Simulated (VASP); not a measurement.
# Relaxed cell of NbN: a test of cutoff and mesh

Aim: test the relaxed volume of NbN against cutoff and mesh. The starting structure is a measured crystal structure from the Crystallography Open Database. The first relaxation on each setting starts from this cell expanded by 3 % in volume.

Calculated with VASP 6.6.1; Kohn-Sham DFT with plane waves and PAW; PBEsol.

## 1. The structure

Symmetry: Fm-3m, No. 225, cubic system. Conventional cell: a = 4.389 Å, b = 4.389 Å, c = 4.389 Å, α = 90.00°, β = 90.00°, γ = 90.00°. Nb has 6 N at 2.19 Å nearest. N has 6 Nb at 2.19 Å nearest. Farther neighbours and most contacts between anions are not listed.

Coordinates:

```cif
data_structure
_symmetry_space_group_name_H-M 'Fm-3m'
_symmetry_Int_Tables_number 225
_cell_length_a 4.3890
_cell_length_b 4.3890
_cell_length_c 4.3890
_cell_angle_alpha 90.000
_cell_angle_beta 90.000
_cell_angle_gamma 90.000
_cell_volume 84.55
loop_
_atom_site_label
_atom_site_type_symbol
_atom_site_symmetry_multiplicity
_atom_site_Wyckoff_symbol
_atom_site_fract_x
_atom_site_fract_y
_atom_site_fract_z
_atom_site_occupancy
Nb1 Nb 4 b 0.50000 0.00000 0.00000 1
N1 N 4 a 0.00000 0.00000 0.00000 1
```

## 2. Reference relaxation

This run starts from the cell of an earlier relaxation, which isn't shown; the restart sets up the plane waves anew.

Contents of INCAR:

```
SYSTEM = NbN
PREC = Accurate
ENCUT = 520
EDIFF = 1E-06
NELM = 100
ISMEAR = 1
SIGMA = 0.15
LREAL = .FALSE.
ALGO = Normal
GGA = PS
NBANDS = 15
LORBIT = 11
LWAVE = .FALSE.
LCHARG = .FALSE.
KPAR = 4
IBRION = 2
NSW = 50
ISIF = 3
EDIFFG = -0.004
```

Contents of POSCAR:

```
NbN
1.0
    0.0000000000      2.1889250284      2.1889250284
    2.1889250284      0.0000000000      2.1889250284
    2.1889250284      2.1889250284      0.0000000000
Nb N
1 1
Direct
    0.5000000000      0.5000000000      0.5000000000
    0.0000000000      0.0000000000      0.0000000000
```

Contents of KPOINTS:

```
Automatic mesh
0
Gamma
18 18 18
0 0 0
```

Potentials, in the order of the species: Nb_sv and N (PBE family, release 64).

Command:

```bash
> mpirun -np 4 vasp_std
```

The log of the run:

```text
[banner, memory and clock lines left out]
running    4 mpi-ranks, on    1 nodes
 distrk:  each k-point on    1 cores,    4 groups
 distr:  one band on    1 cores,    1 groups

 POSCAR found type information on POSCAR NbN
 POSCAR found :  2 types and       2 ions
|                                                                             |
|               ----> ADVICE to this user running VASP <----                  |
|                                                                             |
|     You enforced a specific xc type in the INCAR file but a different       |
|     [... a line on the potential file left out ...]
|     I HOPE YOU KNOW WHAT YOU ARE DOING!                                     |
|                                                                             |

 LDA part: xc-table for (Slater+PW92), standard interpolation
 POSCAR, INCAR and KPOINTS ok, starting setup
 FFT: planning ... GRIDC
 FFT: planning ... GRID_SOFT
 FFT: planning ... GRID
 WAVECAR not read
 entering main loop
       N       E                     dE             d eps       ncg     rms          rms(c)
DAV:   1     0.153914869183E+03    0.15391E+03   -0.10364E+04  5858   0.128E+03
DAV:   2    -0.155558634487E+02   -0.16947E+03   -0.16236E+03  7187   0.433E+02
DAV:   3    -0.250174356218E+02   -0.94616E+01   -0.93116E+01 10393   0.844E+01
DAV:   4    -0.251532096713E+02   -0.13577E+00   -0.13554E+00  7265   0.863E+00
DAV:   5    -0.251568047177E+02   -0.35950E-02   -0.35944E-02  8399   0.132E+00    0.128E+01
DAV:   6    -0.220631583787E+02    0.30936E+01   -0.90396E+00  8876   0.324E+01    0.465E+00
DAV:   7    -0.219273363216E+02    0.13582E+00   -0.61054E-01  7169   0.813E+00    0.279E+00
DAV:   8    -0.219074284711E+02    0.19908E-01   -0.17626E-01  8621   0.414E+00    0.902E-01
DAV:   9    -0.219032051087E+02    0.42234E-02   -0.26652E-02  7519   0.179E+00    0.440E-01
DAV:  10    -0.219030085124E+02    0.19660E-03   -0.23795E-03  6958   0.593E-01    0.673E-02
DAV:  11    -0.219029746958E+02    0.33817E-04   -0.10687E-04  8059   0.112E-01    0.319E-02
DAV:  12    -0.219029750127E+02   -0.31691E-06   -0.71376E-06  7982   0.258E-02
   1 F= -.21902975E+02 E0= -.21902894E+02  d E =-.219030E+02
[...]
2 F= -.21902951E+02 E0= -.21902868E+02  d E =0.241634E-04
[...]
3 F= -.21902976E+02 E0= -.21902894E+02  d E =-.792869E-06
 curvature:  -0.13 expect dE=-0.211E-05 dE for cont linesearch -0.211E-05
 ZBRENT: interpolating
 opt :   0.0986  next Energy=   -21.902977 (dE=-0.160E-05)
 bond charge predicted
       N       E                     dE             d eps       ncg     rms          rms(c)
DAV:   1    -0.219029772751E+02   -0.22499E-05   -0.39688E-05  6354   0.853E-02    0.933E-03
DAV:   2    -0.219029762441E+02    0.10310E-05   -0.24967E-06  5828   0.229E-02    0.326E-03
DAV:   3    -0.219029760394E+02    0.20465E-06   -0.96773E-07  5021   0.974E-03
   4 F= -.21902976E+02 E0= -.21902895E+02  d E =-.102670E-05
 curvature:  -0.05 expect dE=-0.349E-07 dE for cont linesearch -0.349E-07
 trial: gam= 0.00000 g(F)=  0.722E-60 g(S)=  0.707E-06 ort =-0.374E-05 (trialstep = 0.820E+00)
 search vector abs. value=  0.707E-06
 reached required accuracy - stopping structural energy minimisation
```

Run time: 46 s. Hardware: 4 MPI ranks of AMD EPYC 7R43, shared host; peak memory 0.62 GiB.

Lines that name or quote the potential files are left out of all logs, and their timing lines are given in words.

From OUTCAR (step 2):

```text
ion  position               nearest neighbor table
   1  0.500  0.500  0.500-   2 2.19   2 2.19   2 2.19   2 2.19   2 2.19   2 2.19
   2  0.000  0.000  0.000-   1 2.19   1 2.19   1 2.19   1 2.19   1 2.19   1 2.19

  LATTYP: Found a face centered cubic cell.
 ALAT       =     4.3778500568

 Subroutine GETGRP returns: Found 48 space group operations
 (whereof 48 operations were pure point group operations)

The static configuration has the point symmetry O_h .

 Found    195 irreducible k-points:

   k-points           NKPTS =    195   k-points in BZ     NKDIM =    195   number of bands    NBANDS=     15

   dimension x,y,z NGX =    24 NGY =   24 NGZ =   24
   dimension x,y,z NGXF=    48 NGYF=   48 NGZF=   48

   ENCUT  =  520.0 eV  38.22 Ry    6.18 a.u.   5.76  5.76  5.76*2*pi/ulx,y,z

   NELECT =      18.0000    total number of electrons

 k-points in reciprocal lattice and weights: Automatic mesh
   0.00000000  0.00000000  0.00000000       0.000
   0.05555556  0.00000000  0.00000000       0.001
   0.11111111  0.00000000  0.00000000       0.001
   0.16666667  0.00000000  0.00000000       0.001
   0.22222222  0.00000000  0.00000000       0.001
   0.27777778  0.00000000  0.00000000       0.001
   0.33333333  0.00000000  0.00000000       0.001
   0.38888889  0.00000000  0.00000000       0.001
   0.44444444  0.00000000  0.00000000       0.001
[...]
-0.27777778  0.44444444  0.22222222       0.004
  -0.27777778  0.50000000  0.22222222       0.002

 average (electrostatic) potential at core
       1 -75.7071       2 -56.2345

 E-fermi :  14.0539

 k-point     1 :       0.0000    0.0000    0.0000
  band No.  band energies     occupation
    ...
      9      11.9828      2.00000
     10      11.9828      2.00000
     11      11.9828      2.00000
     12      13.8681      2.07086
     13      13.8681      2.07086
     14      17.3429      0.00000
     15      23.3719      0.00000

 k-point     2 :       0.0556    0.0000    0.0000
  band No.  band energies     occupation
    ...
      7      10.3742      2.00000
      8      10.3742      2.00000
      9      12.1083      2.00000
     10      12.1083      2.00000
     11      12.2087      2.00000
     12      14.2049     -0.05169
     13      14.2049     -0.05169
     14      17.5303      0.00000
     15      23.5832      0.00000

 k-point     3 :       0.1111    0.0000    0.0000
  band No.  band energies     occupation
    ...
      7       9.7398      2.00000
      8       9.7398      2.00000
      9      12.3849      2.00000
     10      12.3849      2.00000
     11      12.5662      2.00000
     12      15.0158     -0.00000
     13      15.0158     -0.00000
     14      18.0333      0.00000
     15      24.1739      0.00000

  Total        0.0031266      0.0031266      0.0031266      0.0000000     -0.0000000     -0.0000000
  in kB        0.2388399      0.2388399      0.2388399      0.0000000     -0.0000000     -0.0000000
  external PRESSURE =       0.2388399 kB  Pullay stress =       0.0000000 kB

  energy-cutoff  :      520.00
  volume of cell :       20.97
      direct lattice vectors                 reciprocal lattice vectors
     0.000000000  2.188839094  2.188839094    -0.228431593  0.228431593  0.228431593
     2.188839094 -0.000000000  2.188839094     0.228431593 -0.228431593  0.228431593
     2.188839094  2.188839094  0.000000000     0.228431593  0.228431593 -0.228431593

 POSITION                                       TOTAL-FORCE (eV/Angst)
 -----------------------------------------------------------------------------------
      2.18884      2.18884      2.18884        -0.000000     -0.000000     -0.000000
      0.00000      0.00000      0.00000         0.000000      0.000000      0.000000
 -----------------------------------------------------------------------------------
    total drift:                                0.000000     -0.000000      0.000000

  FREE ENERGIE OF THE ION-ELECTRON SYSTEM (eV)
  ---------------------------------------------------
  free  energy   TOTEN  =       -21.9029760394 eV

  energy  without entropy=      -21.9027320268  energy(sigma->0) =      -21.90289470

 reached required accuracy - stopping structural energy minimisation

 total charge
# of ion       s       p       d       tot
------------------------------------------
    1        2.153   6.060   2.455  10.668
    2        1.233   2.510   0.000   3.743
--------------------------------------------------
tot          3.387   8.570   2.455  14.412

[... 3 further parts left out ...]
```

CONTCAR:

```
NbN
   1.00000000000000
     0.0000000000000000    2.1888390941098375    2.1888390941098375
     2.1888390941098375   -0.0000000000000000    2.1888390941098375
     2.1888390941098375    2.1888390941098375    0.0000000000000000
  Nb              N
     1     1
Direct
     0.5000000000000000    0.5000000000000000    0.5000000000000000
     0.0000000000000000    0.0000000000000000    0.0000000000000000
```

The PAW data sets were made with PBE, which is usual practice but a small mismatch for other functionals. The run keeps the 48 symmetry operations of its start, so it cannot find a distortion of lower symmetry.

The reference relaxation ends at 10.487 Å³ an atom. Pressures at 0.985 and 1.015 times this volume, from two more relaxations that aren't shown, give a bulk modulus of 335.0 GPa.

## 3. Relaxation with a cutoff of 400 eV

Against step 2 the input has ENCUT = 400. This run starts from the cell of an earlier relaxation, which isn't shown; the restart sets up the plane waves anew.

Edit INCAR of step 2 so:

```diff
@@ -2,3 +2,3 @@
 PREC = Accurate
-ENCUT = 520
+ENCUT = 400
 EDIFF = 1E-06
```

Contents of POSCAR:

```
NbN
1.0
    0.0000000000      2.1828079640      2.1828079640
    2.1828079640      0.0000000000      2.1828079640
    2.1828079640      2.1828079640      0.0000000000
Nb N
1 1
Direct
    0.5000000000      0.5000000000      0.5000000000
    0.0000000000      0.0000000000      0.0000000000
```

KPOINTS is that of step 2.

Command:

```bash
> mpirun -np 4 vasp_std
```

The log of the run:

```text
[banner, memory and clock lines left out]
running    4 mpi-ranks, on    1 nodes
[...]
[... a notice as in an earlier step ...]

 LDA part: xc-table for (Slater+PW92), standard interpolation
 POSCAR, INCAR and KPOINTS ok, starting setup
[...]
entering main loop
       N       E                     dE             d eps       ncg     rms          rms(c)
DAV:   1     0.121652704260E+03    0.12165E+03   -0.89756E+03  5882   0.105E+03
DAV:   2    -0.177392702699E+02   -0.13939E+03   -0.13388E+03  7495   0.371E+02
DAV:   3    -0.250349316890E+02   -0.72957E+01   -0.72305E+01 10108   0.681E+01
DAV:   4    -0.251233324611E+02   -0.88401E-01   -0.88263E-01  7340   0.642E+00
[...]
DAV:  11    -0.218982573480E+02    0.41511E-04   -0.72796E-05  7738   0.916E-02    0.322E-02
DAV:  12    -0.218982548238E+02    0.25242E-05   -0.63787E-06  7447   0.214E-02    0.417E-03
DAV:  13    -0.218982546853E+02    0.13855E-06   -0.23346E-07  5200   0.659E-03
   1 F= -.21898255E+02 E0= -.21898167E+02  d E =-.218983E+02
[...]
DAV:   7    -0.218974239950E+02   -0.20160E-06   -0.33361E-06  7372   0.172E-02
   2 F= -.21897424E+02 E0= -.21897326E+02  d E =0.830690E-03
 trial-energy change:    0.000831  1 .order    0.000844   -0.001145    0.002832
 step:   0.2919(harm=  0.2878)  dis= 0.00000  next Energy=   -21.898422 (dE=-0.167E-03)
[...]
N       E                     dE             d eps       ncg     rms          rms(c)
DAV:   1    -0.219036783246E+02   -0.62545E-02   -0.17026E-01  7992   0.529E+00    0.617E-01
DAV:   2    -0.218991626050E+02    0.45157E-02   -0.12859E-02  7499   0.143E+00    0.222E-01
DAV:   3    -0.218982498432E+02    0.91276E-03   -0.47524E-03  9321   0.599E-01    0.826E-02
DAV:   4    -0.218983240340E+02   -0.74191E-04   -0.15204E-04  9430   0.109E-01    0.667E-02
DAV:   5    -0.218983894130E+02   -0.65379E-04   -0.57279E-05  9576   0.461E-02    0.324E-02
DAV:   6    -0.218984233023E+02   -0.33889E-04   -0.80954E-05 10553   0.629E-02    0.665E-03
DAV:   7    -0.218984219863E+02    0.13160E-05   -0.17372E-06  6635   0.122E-02    0.190E-03
DAV:   8    -0.218984218418E+02    0.14449E-06   -0.31179E-07  4927   0.492E-03
   3 F= -.21898422E+02 E0= -.21898331E+02  d E =-.167157E-03
[...]
reached required accuracy - stopping structural energy minimisation
```

Run time: 28 s. Hardware: 4 MPI ranks; peak memory 0.53 GiB; 1.8 min of CPU time.

From OUTCAR (step 3):

```text
  Total        0.0002630      0.0002630      0.0002630     -0.0000000      0.0000000     -0.0000000
  in kB        0.0203141      0.0203141      0.0203141     -0.0000000      0.0000000     -0.0000000
  external PRESSURE =       0.0203141 kB  Pullay stress =       0.0000000 kB

 POSITION                                       TOTAL-FORCE (eV/Angst)
 -----------------------------------------------------------------------------------
      2.18087      2.18087      2.18087        -0.000000      0.000000     -0.000000
      0.00000      0.00000      0.00000         0.000000      0.000000      0.000000
 -----------------------------------------------------------------------------------
    total drift:                                0.000000      0.000000      0.000000

  FREE ENERGIE OF THE ION-ELECTRON SYSTEM (eV)
  ---------------------------------------------------
  free  energy   TOTEN  =       -21.8984218418 eV

  energy  without entropy=      -21.8981486111  energy(sigma->0) =      -21.89833076

[... 2 parts as in an earlier step ...]

[... 2 further parts left out ...]
[key lines of the parts left out:]
E-fermi :  14.2419
```

With a cutoff of 400 eV the cell ends at 10.373 Å³ an atom, -1.09 % from the reference; the bulk modulus is 344.8 GPa against 335.0 GPa.

## 4. Relaxation with a 10×10×10 mesh

Against step 2 the input has a 10×10×10 mesh. This run starts from the cell of an earlier relaxation, which isn't shown; the restart sets up the plane waves anew.

Edit INCAR of step 3 so:

```diff
@@ -2,3 +2,3 @@
 PREC = Accurate
-ENCUT = 400
+ENCUT = 520
 EDIFF = 1E-06
```

Contents of POSCAR:

```
NbN
1.0
    0.0000000000      2.1890462391      2.1890462391
    2.1890462391      0.0000000000      2.1890462391
    2.1890462391      2.1890462391      0.0000000000
Nb N
1 1
Direct
    0.5000000000      0.5000000000      0.5000000000
    0.0000000000      0.0000000000      0.0000000000
```

Contents of KPOINTS:

```
Automatic mesh
0
Gamma
10 10 10
0 0 0
```

Command:

```bash
> mpirun -np 4 vasp_std
```

The log of the run:

```text
[... set-up lines as in an earlier step ...]
 entering main loop
       N       E                     dE             d eps       ncg     rms          rms(c)
DAV:   1     0.148778062198E+03    0.14878E+03   -0.10258E+04  1410   0.127E+03
DAV:   2    -0.157775044862E+02   -0.16456E+03   -0.15869E+03  1711   0.427E+02
DAV:   3    -0.250727121772E+02   -0.92952E+01   -0.91508E+01  2599   0.829E+01
DAV:   4    -0.251656327336E+02   -0.92921E-01   -0.92826E-01  1627   0.770E+00
[...]
DAV:  11    -0.219064051209E+02    0.39983E-04   -0.16218E-04  1871   0.122E-01    0.357E-02
DAV:  12    -0.219064049618E+02    0.15910E-06   -0.11712E-05  1861   0.354E-02    0.584E-03
DAV:  13    -0.219064049879E+02   -0.26127E-07   -0.41497E-07  1251   0.924E-03
   1 F= -.21906405E+02 E0= -.21904813E+02  d E =-.219064E+02
[...]
2 F= -.21906399E+02 E0= -.21904806E+02  d E =0.608523E-05
[...]
3 F= -.21906406E+02 E0= -.21904814E+02  d E =-.798770E-06
[...]
4 F= -.21906406E+02 E0= -.21904814E+02  d E =-.993611E-06
[...]
5 F= -.21906406E+02 E0= -.21904814E+02  d E =-.795236E-06
[...]
reached required accuracy - stopping structural energy minimisation
```

The job ended after 13 s (4 MPI ranks; peak memory 0.43 GiB).

Parts of OUTCAR (step 4):

```text
  Total        0.0053584      0.0053584      0.0053584     -0.0000000     -0.0000000      0.0000000
  in kB        0.4092287      0.4092287      0.4092287     -0.0000000     -0.0000000      0.0000000
  external PRESSURE =       0.4092287 kB  Pullay stress =       0.0000000 kB

 POSITION                                       TOTAL-FORCE (eV/Angst)
 -----------------------------------------------------------------------------------
      2.18902      2.18902      2.18902        -0.000000      0.000000      0.000000
      0.00000      0.00000      0.00000         0.000000      0.000000     -0.000000
 -----------------------------------------------------------------------------------
    total drift:                                0.000000     -0.000000      0.000000

  FREE ENERGIE OF THE ION-ELECTRON SYSTEM (eV)
  ---------------------------------------------------
  free  energy   TOTEN  =       -21.9064057831 eV

  energy  without entropy=      -21.9016294239  energy(sigma->0) =      -21.90481366

[... 1 part as in an earlier step ...]

[... 3 further parts left out ...]
[key lines of the parts left out:]
E-fermi :  14.0529
```

With a 10×10×10 mesh the cell ends at 10.489 Å³ an atom, +0.02 % from the reference; the bulk modulus is 333.8 GPa against 335.0 GPa.

(Part 1 of 2 ends here.)

[Lines on the potential files, build, host, timing and source positions are cut from VASP's logs without a mark.]

[Logs are printed without paths, hosts, clocks, repeated set-up lines and the standing remarks that a program may print on its own settings, such as how far it seeks lower states.]

[Hosts, paths, dates, database ids (printed as entryN), source tags and the programs' standing remarks are cut or masked in the printed files.]
